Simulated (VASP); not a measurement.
# GaPPt5 (P4/mmm) in VASP: notebook

GaPPt5 is run at these levels: r2SCAN; tasks: single point.

Program: VASP 6.6.1. These are calculated values, not measurements. Logs are shortened: lines on timing, memory, paths and dates and some standing lists are left out, and cuts for length are marked.

### 1 The cell of the first run

It takes space group P4/mmm (No. 123, tetragonal). The conventional cell has a = 3.754 Å, b = 3.754 Å, c = 6.597 Å, α = 90.00°, β = 90.00°, γ = 90.00°. Ga (site symmetry 4/mmm) has 12 Pt at 2.65 to 2.68 Å within 3.5 Å. P (site symmetry 4/mmm) has 8 Pt at 2.33 Å within 3.1 Å. Pt (site symmetry 2mm) has 2 P at 2.33 Å and 7 Pt at 2.65 to 2.77 Å and 2 Ga at 2.68 Å within 3.1 Å. Pt (site symmetry 4/mmm) has 4 Ga at 2.65 Å and 8 Pt at 2.68 Å and 2 P at 3.30 Å within 3.5 Å.

### 2 Single point, r2SCAN

The input, POSCAR:

```
GaPPt5
1.0
    3.7542020349      0.0000000000      0.0000000000
    0.0000000000      3.7542020349      0.0000000000
    0.0000000000      0.0000000000      6.5973999130
Ga P Pt
1 1 5
Direct
    0.5000000000      0.5000000000      0.0000000000
    0.0000000000      0.0000000000      0.5000000000
    0.0000000000      0.5000000000      0.2899180000
    0.0000000000      0.5000000000      0.7100820000
    0.5000000000      0.0000000000      0.2899180000
    0.5000000000      0.0000000000      0.7100820000
    0.0000000000      0.0000000000      0.0000000000
```

The input, INCAR.step1:

```
PREC = Accurate
ENCUT = 520
ISMEAR = 1
SIGMA = 0.02
LREAL = False
LASPH = True
NELM = 80
NBANDS = 43
GGA = PE
ALGO = Normal
EDIFF = 1E-4
LWAVE = True
LCHARG = False
```

The input, INCAR.step2:

```
PREC = Accurate
ENCUT = 520
EDIFF = 1E-7
ISMEAR = 1
SIGMA = 0.02
LREAL = False
LASPH = True
NELM = 80
ALGO = Normal
ISIF = 2
LWAVE = False
LCHARG = False
METAGGA = R2SCAN
LMIXTAU = True
NBANDS = 43
ISTART = 1
```

The input, KPOINTS:

```
regular mesh
0
Gamma
  7 7 4
```

Potentials or basis: VASP PAW PBE potentials, release 64 (Ga_d, P, Pt).

Started as:

```
> cat potpaw_PBE.64/Ga_d/POTCAR potpaw_PBE.64/P/POTCAR potpaw_PBE.64/Pt/POTCAR > POTCAR
> cp INCAR.step1 INCAR
> mpirun -np 1 vasp_std > vasp.out
> cp INCAR.step2 INCAR
> mpirun -np 1 vasp_std > vasp.out
```

OUTCAR:

```text
PREC = Accurate
   ENCUT = 520
   EDIFF = 1E-7
   ISMEAR = 1
   LREAL = False
   LASPH = True
   NELM = 80
   ISIF = 2
   METAGGA = R2SCAN
   ISTART = 1

 ion  position               nearest neighbor table
   1  0.500  0.500  0.000-   7 2.65   7 2.65   7 2.65   7 2.65   3 2.68   5 2.68   6 2.68   4 2.68
                             3 2.68   4 2.68   5 2.68   6 2.68
   2  0.000  0.000  0.500-   3 2.33   4 2.33   5 2.33   6 2.33   3 2.33   4 2.33   5 2.33   6 2.33

   3  0.000  0.500  0.290-   2 2.33   2 2.33   5 2.65   5 2.65   5 2.65   5 2.65   7 2.68   1 2.68
                             1 2.68   7 2.68   4 2.77
   4  0.000  0.500  0.710-   2 2.33   2 2.33   6 2.65   6 2.65   6 2.65   6 2.65   7 2.68   1 2.68
                             1 2.68   7 2.68   3 2.77
   5  0.500  0.000  0.290-   2 2.33   2 2.33   3 2.65   3 2.65   3 2.65   3 2.65   7 2.68   1 2.68
                             7 2.68   1 2.68   6 2.77
   6  0.500  0.000  0.710-   2 2.33   2 2.33   4 2.65   4 2.65   4 2.65   4 2.65   7 2.68   1 2.68
                             7 2.68   1 2.68   5 2.77
   7  0.000  0.000  0.000-   1 2.65   1 2.65   1 2.65   1 2.65   6 2.68   3 2.68   3 2.68   4 2.68
                             4 2.68   5 2.68   6 2.68   5 2.68

  LATTYP: Found a simple tetragonal cell.
 ALAT       =     3.7542020349
 C/A-ratio  =     1.7573374719

  Lattice vectors:

 A1 = (   3.7542020349,   0.0000000000,   0.0000000000)
 A2 = (   0.0000000000,   3.7542020349,   0.0000000000)
 A3 = (   0.0000000000,   0.0000000000,   6.5973999130)

Analysis of symmetry for initial positions (statically):
=====================================================================
 Subroutine PRICEL returns:
 Original cell was already a primitive cell.

 Routine SETGRP: Setting up the symmetry group for a
 simple tetragonal supercell.

 Subroutine GETGRP returns: Found 16 space group operations
 (whereof 16 operations were pure point group operations)
 out of a pool of 16 trial point group operations.

The static configuration has the point symmetry D_4h.

Analysis of symmetry for dynamics (positions and initial velocities):
=====================================================================
 Subroutine PRICEL returns:
 Original cell was already a primitive cell.

 Routine SETGRP: Setting up the symmetry group for a
 simple tetragonal supercell.

 Subroutine GETGRP returns: Found 16 space group operations
 (whereof 16 operations were pure point group operations)
 out of a pool of 16 trial point group operations.

The dynamic configuration has the point symmetry D_4h.

 Subroutine INISYM returns: Found 16 space group operations
 (whereof 16 operations are pure point group operations),
 and found     1 'primitive' translations

----------------------------------------------------------------------------------------

                                     Primitive cell

  volume of cell :      92.9840

  direct lattice vectors                    reciprocal lattice vectors
     3.754202035  0.000000000  0.000000000     0.266368190  0.000000000  0.000000000
     0.000000000  3.754202035  0.000000000     0.000000000  0.266368190  0.000000000
     0.000000000  0.000000000  6.597399913     0.000000000  0.000000000  0.151574865

  length of vectors
     3.754202035  3.754202035  6.597399913     0.266368190  0.266368190  0.151574865

  position of ions in fractional coordinates (direct lattice)
     0.500000000  0.500000000  0.000000000
     0.000000000  0.000000000  0.500000000
     0.000000000  0.500000000  0.289918000
     0.000000000  0.500000000  0.710082000
     0.500000000  0.000000000  0.289918000
     0.500000000  0.000000000  0.710082000
     0.000000000  0.000000000  0.000000000

  ion indices of the primitive-cell ions
   primitive index   ion index
                 1           1
                 2           2
                 3           3
                 4           4
                 5           5
                 6           6
                 7           7

----------------------------------------------------------------------------------------

 KPOINTS: regular mesh

Automatic generation of k-mesh.
 Grid dimensions read from file:
 generate k-points for:    7    7    4

 Generating k-lattice:

  Cartesian coordinates                     Fractional coordinates (reciprocal lattice)
     0.038052599  0.000000000  0.000000000     0.142857143  0.000000000  0.000000000
     0.000000000  0.038052599  0.000000000     0.000000000  0.142857143  0.000000000
     0.000000000  0.000000000  0.037893716     0.000000000  0.000000000  0.250000000

  Length of vectors
     0.038052599  0.038052599  0.037893716

  Shift w.r.t. Gamma in fractional coordinates (k-lattice)
     0.000000000  0.000000000  0.000000000

 Subroutine IBZKPT returns following result:
 ===========================================

 Found     30 irreducible k-points:

 Following reciprocal coordinates:
            Coordinates               Weight
  0.000000  0.000000  0.000000      1.000000
  0.142857  0.000000  0.000000      4.000000
  0.285714  0.000000  0.000000      4.000000
  0.428571  0.000000  0.000000      4.000000
  0.142857  0.142857  0.000000      4.000000
  0.285714  0.142857  0.000000      8.000000
[... 16 lines left out ...]
  0.285714  0.000000  0.500000      4.000000
  0.428571  0.000000  0.500000      4.000000
 [... further k-points ...]
   k-points           NKPTS =     30   k-points in BZ     NKDIM =     30   number of bands    NBANDS=     43
   number of dos      NEDOS =    301   number of ions     NIONS =      7
   total plane-waves  NPLWV =  39200
   dimension x,y,z NGX =    28 NGY =   28 NGZ =   50
   dimension x,y,z NGXF=    56 NGYF=   56 NGZF=  100
   ions per type =               1   1   5
   NGX,Y,Z   is equivalent  to a cutoff of  12.40, 12.40, 12.60 a.u.
   NGXF,Y,Z  is equivalent  to a cutoff of  24.80, 24.80, 25.20 a.u.
 SYSTEM =  unknown system
   PREC   = accura    normal or accurate (medium, high low for compatibility)
   ISTART =      1    job   : 0-new  1-cont  2-samecut
   ICHARG =      0    charge: 1-file 2-atom 10-const
   ISPIN  =      1    spin polarized calculation?
   LNONCOLLINEAR =      F non collinear calculations
   LSORBIT =      F    spin-orbit coupling
   LASPH  =      T    aspherical Exc in radial PAW
   ENCUT  =  520.0 eV  38.22 Ry    6.18 a.u.   6.98  6.98 12.27*2*pi/ulx,y,z
   NELM   =     80;   NELMIN=  2; NELMDL=  0     # of ELM steps
   EDIFF  = 0.1E-06   stopping-criterion for ELM
   LREAL  =      F    real-space projection
   EDIFFG = 0.1E-05   stopping-criterion for IOM
   NSW    =      0    number of steps for IOM
   IBRION =     -1    ionic relax: 0-MD 1-quasi-New 2-CG
   NFREE  =      0    steps in history (QN), initial steepest desc. (CG)
   ISIF   =      2    stress and relaxation
   ISYM   =      2    0-nonsym 1-usesym 2-fastsym
   POTIM  = 0.5000    time-step for ionic-motion
   TEBEG  =    0.0;   TEEND  =   0.0 temperature during run
   PSTRESS=    0.0 pullay stress
   NELECT =      68.0000    total number of electrons
   NUPDOWN=      -1.0000    fix difference up-down
   EMIN   =  10.00;   EMAX   =-10.00  energy-range for DOS
   EFERMI =   0.00;   METHOD = LEGACY
   ISMEAR =     1;   SIGMA  =   0.02  broadening in eV -4-tet -1-fermi 0-gaus
   EFERMI_NEDOS =   21; number of points for ismear=-14 and -15
   IALGO  =     38    algorithm
   IMIX   =      4    mixing-type and parameters
     AMIX     =   0.40;   BMIX     =  1.00
     AMIX_MAG =   1.60;   BMIX_MAG =  1.00
  volume/ion in A,a.u.               =      13.28        89.64
  Fermi-wavevector in a.u.,A,eV,Ry     =   1.474943  2.787237 29.598869  2.175456
  Thomas-Fermi vector in A             =   2.589652
   LORBIT       =      0    0 simple, 1 ext, 2 COOP (PROOUT), +10 PAW based schemes
   METAGGA = R2SCAN    functional components
   LHFCALC =     F    Hartree Fock is set to
   AEXX    =    0.0000 exact exchange contribution
   IVDW    =     0    specifies the selected vdW correction
   LEPSILON=     F    determine dielectric tensor
   LRPA    =     F    only Hartree local field effects (RPA)
 non-spin polarized calculation
 Methfessel and Paxton  Order N= 1 SIGMA  =   0.02
  energy-cutoff  :      520.00
  volume of cell :       92.98
 maximum number of plane-waves:      2522
 NGX is ok and might be reduce to    28
   NGX = 13   NGY = 13   NGZ = 25

 number of electron      68.0000001 magnetization

 Free energy of the ion-electron system (eV)
  ---------------------------------------------------
  ext. energy  EPLUGINS =         0.00000000
  ---------------------------------------------------
  free energy    TOTEN  =      -279.91645122 eV

  energy without entropy =     -279.91642750  energy(sigma->0) =     -279.91644331

 E-fermi :  13.1446     XC(G=0): -14.8565

 val. band max:       13.1432602309   @ k =   0.4286   0.4286   0.0000
 cond. band min:      13.1762037206   @ k =   0.4286   0.1429   0.0000
 fundamental gap:      0.0329434897
 Fermi energy:        13.1445737917

 k-point     1 :       0.0000    0.0000    0.0000
  band No.  band energies     occupation
      1      -3.2070      2.00000
      2      -3.1985      2.00000
      3      -3.1800      2.00000
      4      -3.1695      2.00000
      5      -3.1695      2.00000
      6      -2.9903      2.00000
[... 35 lines left out ...]
     42      18.8010      0.00000
     43      19.0872      0.00000

 k-point     2 :       0.1429    0.0000    0.0000
  band No.  band energies     occupation
      1      -3.1953      2.00000
      2      -3.1897      2.00000
      3      -3.1706      2.00000
      4      -3.1695      2.00000
      5      -3.1682      2.00000
      6      -2.8192      2.00000
[... 35 lines left out ...]
     42      19.6850      0.00000
     43      19.8077      0.00000

 k-point     3 :       0.2857    0.0000    0.0000
  band No.  band energies     occupation
      1      -3.1745      2.00000
      2      -3.1729      2.00000
      3      -3.1698      2.00000
      4      -3.1652      2.00000
      5      -3.1411      2.00000
      6      -2.4048      2.00000
[... 919 lines left out ...]
      6      -2.2920      2.00000
[... 35 lines left out ...]
     42      20.0804      0.00000
     43      20.7884      0.00000

 k-point    24 :       0.4286    0.0000    0.5000
  band No.  band energies     occupation
      1      -3.1804      2.00000
      2      -3.1634      2.00000
      3      -3.1597      2.00000
      4      -3.1535      2.00000
      5      -3.1140      2.00000
      6      -1.9749      2.00000
[... 35 lines left out ...]
     42      20.5743      0.00000
     43      21.1901      0.00000

 [... further k-points ...]
[... 5 lines left out ...]
  --------------------------------------------------------------------------------------
  -------------------------------------------------------------------------------------
  Total       24.6612600     24.6612600     24.2807622      0.0000000     -0.0000000      0.0000000
  in kB      424.9303516    424.9303516    418.3741147      0.0000000     -0.0000000      0.0000000
  external PRESSURE =     422.7449393 kB  Pullay stress =       0.0000000 kB

 VOLUME and BASIS-vectors are now :
 -----------------------------------------------------------------------------
  energy-cutoff  :      520.00
  volume of cell :       92.98
      direct lattice vectors                 reciprocal lattice vectors
     3.754202035  0.000000000  0.000000000     0.266368190  0.000000000  0.000000000
     0.000000000  3.754202035  0.000000000     0.000000000  0.266368190  0.000000000
     0.000000000  0.000000000  6.597399913     0.000000000  0.000000000  0.151574865

 POSITION                                       TOTAL-FORCE (eV/Angst)
 -----------------------------------------------------------------------------------
      1.87710      1.87710      0.00000         0.000000     -0.000000      0.000000
      0.00000      0.00000      3.29870         0.000000     -0.000000      0.000000
      0.00000      1.87710      1.91270        -0.000000      0.000000      0.000898
      0.00000      1.87710      4.68469         0.000000     -0.000000     -0.000898
      1.87710      0.00000      1.91270         0.000000      0.000000      0.000898
      1.87710      0.00000      4.68469        -0.000000      0.000000     -0.000898
      0.00000      0.00000      0.00000         0.000000     -0.000000      0.000000
 -----------------------------------------------------------------------------------
    total drift:                                0.000000      0.000000      0.000000

  FREE ENERGIE OF THE ION-ELECTRON SYSTEM (eV)
  ---------------------------------------------------
  free  energy   TOTEN  =      -279.9164512223 eV

  energy  without entropy=     -279.9164274972  energy(sigma->0) =     -279.91644331
```

Run time: 5.2 min. Hardware: 1 thread of Intel Xeon 6975P-C, shared host; peak memory 0.27 GiB.

What came out:

```yaml
Free_energy: -279.9165 eV
Pressure: 42.3 GPa
Band_gap_on_the_k_mesh: zero (band 34 reaches 13.48 eV, above the bottom of band 35 at 12.48 eV)
```

Caveat: the PAW data sets were made with another functional, which shifts forces and pressure a little; spin-orbit coupling is left out, which moves the levels of the heavy elements.

### 3 Single point, r2SCAN

This run uses another cell than the first one, of 13.89 Å³/atom, 1.045 times its volume.

Changes to POSCAR since step 2:

```diff
@@ -2,5 +2,5 @@
 1.0
-    3.7542020349      0.0000000000      0.0000000000
-    0.0000000000      3.7542020349      0.0000000000
-    0.0000000000      0.0000000000      6.5973999130
+    3.8102431633      0.0000000000      0.0000000000
+    0.0000000000      3.8102431633      0.0000000000
+    0.0000000000      0.0000000000      6.6958830878
 Ga P Pt
```

Changes to INCAR.step1 since step 2:

```diff
@@ -6,3 +6,3 @@
 LASPH = True
-NELM = 80
+NELM = 60
 NBANDS = 43
```

Changes to INCAR.step2 since step 2:

```diff
@@ -2,3 +2,3 @@
 ENCUT = 520
-EDIFF = 1E-7
+EDIFF = 1E-6
 ISMEAR = 1
@@ -7,3 +7,3 @@
 LASPH = True
-NELM = 80
+NELM = 60
 ALGO = Normal
```

The input, KPOINTS:

```
Automatic mesh
0
Gamma
  7 7 4
```

Potentials or basis: VASP PAW PBE potentials, release 64 (Ga_d, P, Pt).

Started as:

```
> cat potpaw_PBE.64/Ga_d/POTCAR potpaw_PBE.64/P/POTCAR potpaw_PBE.64/Pt/POTCAR > POTCAR
> cp INCAR.step1 INCAR
> mpirun -np 1 vasp_std > vasp.out
> cp INCAR.step2 INCAR
> mpirun -np 1 vasp_std > vasp.out
```

Run time: 5.2 min. Hardware: 1 thread of Intel Xeon 6975P-C, shared host; peak memory 0.27 GiB.

Results (log left out):

* Free energy: -280.7910 eV
* Pressure: 24.7 GPa
* Largest force: 0.028 eV/Å
* Band gap on the k mesh: zero (band 34 reaches 12.57 eV, above the bottom of band 35 at 11.61 eV)

Forces in eV/Å, atoms in the order of the input:
```
Ga   0.000  0.000  0.000
P    0.000  0.000  0.000
Pt   0.000  0.000  0.028
Pt   0.000  0.000 -0.028
Pt   0.000  0.000  0.028
Pt   0.000  0.000 -0.028
Pt   0.000  0.000  0.000
```

Stress tensor (GPa, compression positive):
```
24.91  0.00  0.00
 0.00 24.91  0.00
 0.00  0.00 24.15
```

Levels at points of the mesh, in eV from the Fermi level:
```tsv
k point	band 32	band 33	band 34	band 35	band 36	band 37
(0.00, 0.00, 0.00)	-1.43	-1.43	0.00	0.05	1.61	2.08
(0.00, 0.00, 0.50)	0.00	0.05	0.27	1.46	1.46	2.23
```

Caveat: the PAW data sets were made with another functional, which shifts forces and pressure a little; spin-orbit coupling is left out, which moves the levels of the heavy elements.

### 4 Single point, r2SCAN

This run uses another cell than the first one, of 14.49 Å³/atom, 1.091 times its volume.

Changes to POSCAR since step 3:

```diff
@@ -2,5 +2,5 @@
 1.0
-    3.8102431633      0.0000000000      0.0000000000
-    0.0000000000      3.8102431633      0.0000000000
-    0.0000000000      0.0000000000      6.6958830878
+    3.8646825635      0.0000000000      0.0000000000
+    0.0000000000      3.8646825635      0.0000000000
+    0.0000000000      0.0000000000      6.7915514858
 Ga P Pt
```

The input, INCAR.step1:

```
PREC     = Accurate       # precision mode
ENCUT    = 520            # plane-wave cutoff, eV
ISMEAR   = 1              # smearing method
SIGMA    = 0.02           # smearing width, eV
LREAL    = F              # projectors in reciprocal space
LASPH    = T              # aspherical terms in the spheres
NELM     = 60             # most SCF steps
NBANDS   = 43             # bands
GGA      = PE             # functional
ALGO     = Normal         # electronic algorithm
EDIFF    = 1E-4           # SCF threshold, eV
LWAVE    = T              # write WAVECAR
LCHARG   = F              # write CHGCAR
```

The input, INCAR.step2:

```
PREC     = Accurate       # precision mode
ENCUT    = 520            # plane-wave cutoff, eV
EDIFF    = 1E-6           # SCF threshold, eV
ISMEAR   = 1              # smearing method
SIGMA    = 0.02           # smearing width, eV
LREAL    = F              # projectors in reciprocal space
LASPH    = T              # aspherical terms in the spheres
NELM     = 60             # most SCF steps
ALGO     = Normal         # electronic algorithm
ISIF     = 2              # what is computed and relaxed
LWAVE    = F              # write WAVECAR
LCHARG   = F              # write CHGCAR
METAGGA  = R2SCAN         # meta-GGA
LMIXTAU  = T            
NBANDS   = 43             # bands
ISTART   = 1
```

KPOINTS is that of step 3.

Started as:

```
> cat potpaw_PBE.64/Ga_d/POTCAR potpaw_PBE.64/P/POTCAR potpaw_PBE.64/Pt/POTCAR > POTCAR
> cp INCAR.step1 INCAR
> mpirun -np 1 vasp_std > vasp.out
> cp INCAR.step2 INCAR
> mpirun -np 1 vasp_std > vasp.out
```

It took 7.2 min on 1 thread of Intel Xeon 6975P-C, shared host; peak memory 0.3 GiB.

Results (log left out):

```yaml
Free_energy: -281.2545 eV
Pressure: 10.9 GPa
Largest_force: 0.047 eV/Å
Band_gap_on_the_k_mesh: zero (band 34 reaches 11.74 eV, above the bottom of band 35 at 10.82 eV)
```

Forces on the atoms (eV/Å):
```
Ga   0.000  0.000  0.000
P    0.000  0.000  0.000
Pt   0.000  0.000  0.047
Pt   0.000  0.000 -0.047
Pt   0.000  0.000  0.047
Pt   0.000  0.000 -0.047
Pt   0.000  0.000  0.000
```

Stress tensor (GPa, compression positive):
```
11.04  0.00  0.00
 0.00 11.04  0.00
 0.00  0.00 10.60
```

Levels at points of the mesh, in eV from the Fermi level:
```csv
k point,band 32,band 33,band 34,band 35,band 36,band 37
"(0.00, 0.00, 0.00)",-1.30,-1.30,-0.03,0.01,1.58,1.93
"(0.00, 0.00, 0.50)",-0.03,0.01,0.24,1.51,1.51,2.11
```

Caveat: the PAW data sets were made with another functional, which shifts forces and pressure a little; spin-orbit coupling is left out, which moves the levels of the heavy elements.

(Continued in part 2 of 2.)
